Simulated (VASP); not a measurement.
# LuZn (Pm-3m) in VASP: a series of runs, part 2 of 2

VASP 6.6.1. Earlier steps stand in the parts before.

## Step 5: Single point, r2SCAN

POSCAR

```
LuZn
1.0
    3.4910000000      0.0000000000      0.0000000000
    0.0000000000      3.4910000000      0.0000000000
    0.0000000000      0.0000000000      3.4910000000
Lu Zn
1 1
Direct
    0.0000000000      0.0000000000      0.0000000000
    0.5000000000      0.5000000000      0.5000000000
```

INCAR.step1

```
PREC = Accurate ; ENCUT = 520
ISMEAR = 1 ; SIGMA = 0.05
LREAL = F ; LASPH = T
NELM = 60 ; NBANDS = 26
GGA = PE ; ALGO = Normal
EDIFF = 1E-4 ; LWAVE = T
LCHARG = F
```

INCAR.step2

```
PREC = Accurate ; ENCUT = 520
EDIFF = 1E-6 ; ISMEAR = 1
SIGMA = 0.05 ; LREAL = F
LASPH = T ; NELM = 60
ALGO = Normal ; ISIF = 2
LWAVE = F ; LCHARG = F
METAGGA = R2SCAN ; LMIXTAU = T
NBANDS = 26 ; ISTART = 1
```

KPOINTS

```
Automatic mesh
0
Gamma
  8 8 8
```

Potentials or basis: VASP PAW PBE potentials, release 64 (Lu, Zn).

Command:

```
cat potpaw_PBE.64/Lu/POTCAR potpaw_PBE.64/Zn/POTCAR > POTCAR
cp INCAR.step1 INCAR
mpirun -np 1 vasp_std > vasp.out
cp INCAR.step2 INCAR
mpirun -np 1 vasp_std > vasp.out
```

OUTCAR:

```text
PREC = Accurate
   ENCUT = 520
   EDIFF = 1E-6
   ISMEAR = 1
   LREAL = F
   LASPH = T
   NELM = 60
   ISIF = 2
   METAGGA = R2SCAN
   ISTART = 1

 ion  position               nearest neighbor table
   1  0.000  0.000  0.000-   2 3.02   2 3.02   2 3.02   2 3.02   2 3.02   2 3.02   2 3.02   2 3.02

   2  0.500  0.500  0.500-   1 3.02   1 3.02   1 3.02   1 3.02   1 3.02   1 3.02   1 3.02   1 3.02

  LATTYP: Found a simple cubic cell.
 ALAT       =     3.4910000000

  Lattice vectors:

 A1 = (   3.4910000000,   0.0000000000,   0.0000000000)
 A2 = (   0.0000000000,   3.4910000000,   0.0000000000)
 A3 = (   0.0000000000,   0.0000000000,   3.4910000000)

Analysis of symmetry for initial positions (statically):
=====================================================================
 Subroutine PRICEL returns:
 Original cell was already a primitive cell.

 Routine SETGRP: Setting up the symmetry group for a
 simple cubic supercell.

 Subroutine GETGRP returns: Found 48 space group operations
 (whereof 48 operations were pure point group operations)
 out of a pool of 48 trial point group operations.

The static configuration has the point symmetry O_h .

[... 157 lines left out ...]
  free energy    TOTEN  =       -47.73277625 eV

  energy without entropy =      -47.73193117  energy(sigma->0) =      -47.73249456

 E-fermi :   2.6242     XC(G=0): -12.2094

 val. band max:        2.6169847079   @ k =   0.5000   0.5000   0.5000
 cond. band min:       2.6328703946   @ k =   0.1250   0.0000   0.0000
 fundamental gap:      0.0158856867
 Fermi energy:         2.6242427746

 k-point     1 :       0.0000    0.0000    0.0000
  band No.  band energies     occupation
      1     -55.6123      2.00000
      2     -25.5098      2.00000
      3     -25.5098      2.00000
      4     -25.5098      2.00000
      5      -5.6980      2.00000
      6      -4.9193      2.00000
[... 685 lines left out ...]
     25      10.3069      0.00000
     26      12.6712      0.00000

 [... further k-points ...]

------------------------ aborting loop because EDIFF is reached ----------------------------------------

  FORCE on cell =-STRESS in cart. coord.  units (eV):
  Direction    XX          YY          ZZ          XY          YZ          ZX
  --------------------------------------------------------------------------------------
  -------------------------------------------------------------------------------------
  Total       -0.3777345     -0.3777345     -0.3777345     -0.0000000      0.0000000     -0.0000000
  in kB      -14.2248498    -14.2248498    -14.2248498     -0.0000000      0.0000000     -0.0000000
  external PRESSURE =     -14.2248498 kB  Pullay stress =       0.0000000 kB

 VOLUME and BASIS-vectors are now :
 -----------------------------------------------------------------------------
  energy-cutoff  :      520.00
  volume of cell :       42.55
      direct lattice vectors                 reciprocal lattice vectors
     3.491000000  0.000000000  0.000000000     0.286450874  0.000000000  0.000000000
     0.000000000  3.491000000  0.000000000     0.000000000  0.286450874  0.000000000
     0.000000000  0.000000000  3.491000000     0.000000000  0.000000000  0.286450874

 POSITION                                       TOTAL-FORCE (eV/Angst)
 -----------------------------------------------------------------------------------
      0.00000      0.00000      0.00000         0.000000      0.000000      0.000000
      1.74550      1.74550      1.74550         0.000000      0.000000      0.000000
 -----------------------------------------------------------------------------------
    total drift:                               -0.000000      0.000000      0.000000

  FREE ENERGIE OF THE ION-ELECTRON SYSTEM (eV)
  ---------------------------------------------------
  free  energy   TOTEN  =       -47.7327762527 eV

  energy  without entropy=      -47.7319311664  energy(sigma->0) =      -47.73249456
```

OSZICAR.step1:

```text
N       E                     dE             d eps       ncg     rms          rms(c)
DAV:   1     0.178283423460E+03    0.17828E+03   -0.15614E+04  2398   0.460E+03
DAV:   2     0.817984407425E+01   -0.17010E+03   -0.16534E+03  1908   0.443E+02
DAV:   3    -0.610089990243E+01   -0.14281E+02   -0.14061E+02  2048   0.104E+02
DAV:   4    -0.657563029222E+01   -0.47473E+00   -0.47101E+00  2510   0.167E+01
DAV:   5    -0.658379451514E+01   -0.81642E-02   -0.81581E-02  2172   0.215E+00    0.492E+00
DAV:   6    -0.634157146093E+01    0.24222E+00   -0.10849E+00  2364   0.169E+01    0.275E+00
DAV:   7    -0.631188763096E+01    0.29684E-01   -0.15488E-01  2274   0.618E+00    0.110E+00
DAV:   8    -0.630224360000E+01    0.96440E-02   -0.24673E-02  2568   0.158E+00    0.167E-01
DAV:   9    -0.630182686375E+01    0.41674E-03   -0.17184E-03  2768   0.703E-01    0.905E-02
DAV:  10    -0.630189086435E+01   -0.64001E-04   -0.35412E-04  2108   0.253E-01
   1 F= -.63018909E+01 E0= -.63015209E+01  d E =-.110980E-02
```

It took 1.8 min on 1 thread of Intel Xeon Platinum 8488C (Sapphire Rapids), shared host; peak memory 0.2 GiB.

What came out:

```
Free energy            : -47.7328 eV
Pressure               : -1.4 GPa
Band gap on the k mesh : zero (an odd number of electrons rules out a gap without spin polarisation)
```

Caveat: the PAW data sets were made with another functional, which shifts forces and pressure a little; spin-orbit coupling is left out, which moves the levels of the heavy elements.

## Step 6: Single point, r2SCAN

POSCAR is that of step 5.

INCAR.step1

```
  ALGO = Normal
  EDIFF = 1E-4
  ENCUT = 520
  GGA = PE
  ISMEAR = 1
  LASPH = True
  LCHARG = False
  LREAL = False
  LWAVE = True
  NBANDS = 26
  NELM = 60
  PREC = Accurate
  SIGMA = 0.025
```

INCAR.step2

```
  ALGO = Normal
  EDIFF = 1E-6
  ENCUT = 520
  ISIF = 2
  ISMEAR = 1
  ISTART = 1
  LASPH = True
  LCHARG = True
  LELF = True
  LMIXTAU = True
  LREAL = False
  LVHAR = True
  LWAVE = False
  METAGGA = R2SCAN
  NBANDS = 26
  NELM = 60
  PREC = Accurate
  SIGMA = 0.025
```

KPOINTS

```
k-points
0
Gamma
  8 8 8
```

Potentials or basis: VASP PAW PBE potentials, release 64 (Lu, Zn).

Command:

```
cat potpaw_PBE.64/Lu/POTCAR potpaw_PBE.64/Zn/POTCAR > POTCAR
cp INCAR.step1 INCAR
mpirun -np 1 vasp_std > vasp.out
cp INCAR.step2 INCAR
mpirun -np 1 vasp_std > vasp.out
```

Wall time 1.8 min (1 thread of Intel Xeon Platinum 8488C (Sapphire Rapids), shared host); peak memory 0.19 GiB.

Results (log left out):

- Free energy: -47.7323 eV
- Pressure: -1.4 GPa
- Band gap on the k mesh: zero (an odd number of electrons rules out a gap without spin polarisation)

Levels at points of the mesh, in eV from the Fermi level:
| k point | band 15 | band 16 | band 17 | band 18 | band 19 | band 20 | band 21 | band 22 | band 23 | band 24 |
| --- | --- | --- | --- | --- | --- | --- | --- | --- | --- | --- |
| (0.00, 0.00, 0.00) | -5.43 | -5.43 | -5.40 | 0.22 | 0.22 | 5.04 | 5.04 | 5.04 | 5.22 | 5.22 |
| (0.50, 0.00, 0.00) | -5.39 | -5.39 | -4.64 | -4.42 | 0.79 | 1.80 | 1.80 | 5.38 | 6.57 | 8.58 |
| (0.50, 0.50, 0.00) | -5.40 | -5.39 | -4.21 | -0.69 | -0.69 | -0.05 | 3.45 | 3.45 | 6.75 | 7.55 |
| (0.50, 0.50, 0.50) | -5.40 | -5.40 | -2.09 | -2.09 | -2.09 | 0.00 | 5.16 | 5.16 | 5.16 | 6.92 |

Caveat: the PAW data sets were made with another functional, which shifts forces and pressure a little; spin-orbit coupling is left out, which moves the levels of the heavy elements.

## Step 7: The runs side by side

| smearing | gap on the mesh (eV) | pressure (GPa) |
| --- | --- | --- |
| methfessel-paxton 0.25 eV | none | -1.4 |
| methfessel-paxton 0.15 eV | none | -1.4 |
| methfessel-paxton 0.1 eV | none | -1.4 |
| methfessel-paxton 0.05 eV | none | -1.4 |
| methfessel-paxton 0.025 eV | none | -1.4 |

Alike in all rows: task single point; level r2SCAN; potentials or basis VASP PAW PBE potentials, release 64 (Lu, Zn); no spin polarisation; cell as given; k mesh 8 × 8 × 8; cutoff (eV) 520.

Caveats: the PAW data sets were made with another functional, which shifts forces and pressure a little; spin-orbit coupling is left out, which moves the levels of the heavy elements; so wide a smearing shifts energies and pressures (at least some runs).

Absolute energies hang on the potentials; compare differences alone.

The gap in the log of VASP goes by the Fermi energy; the results here count the filled bands.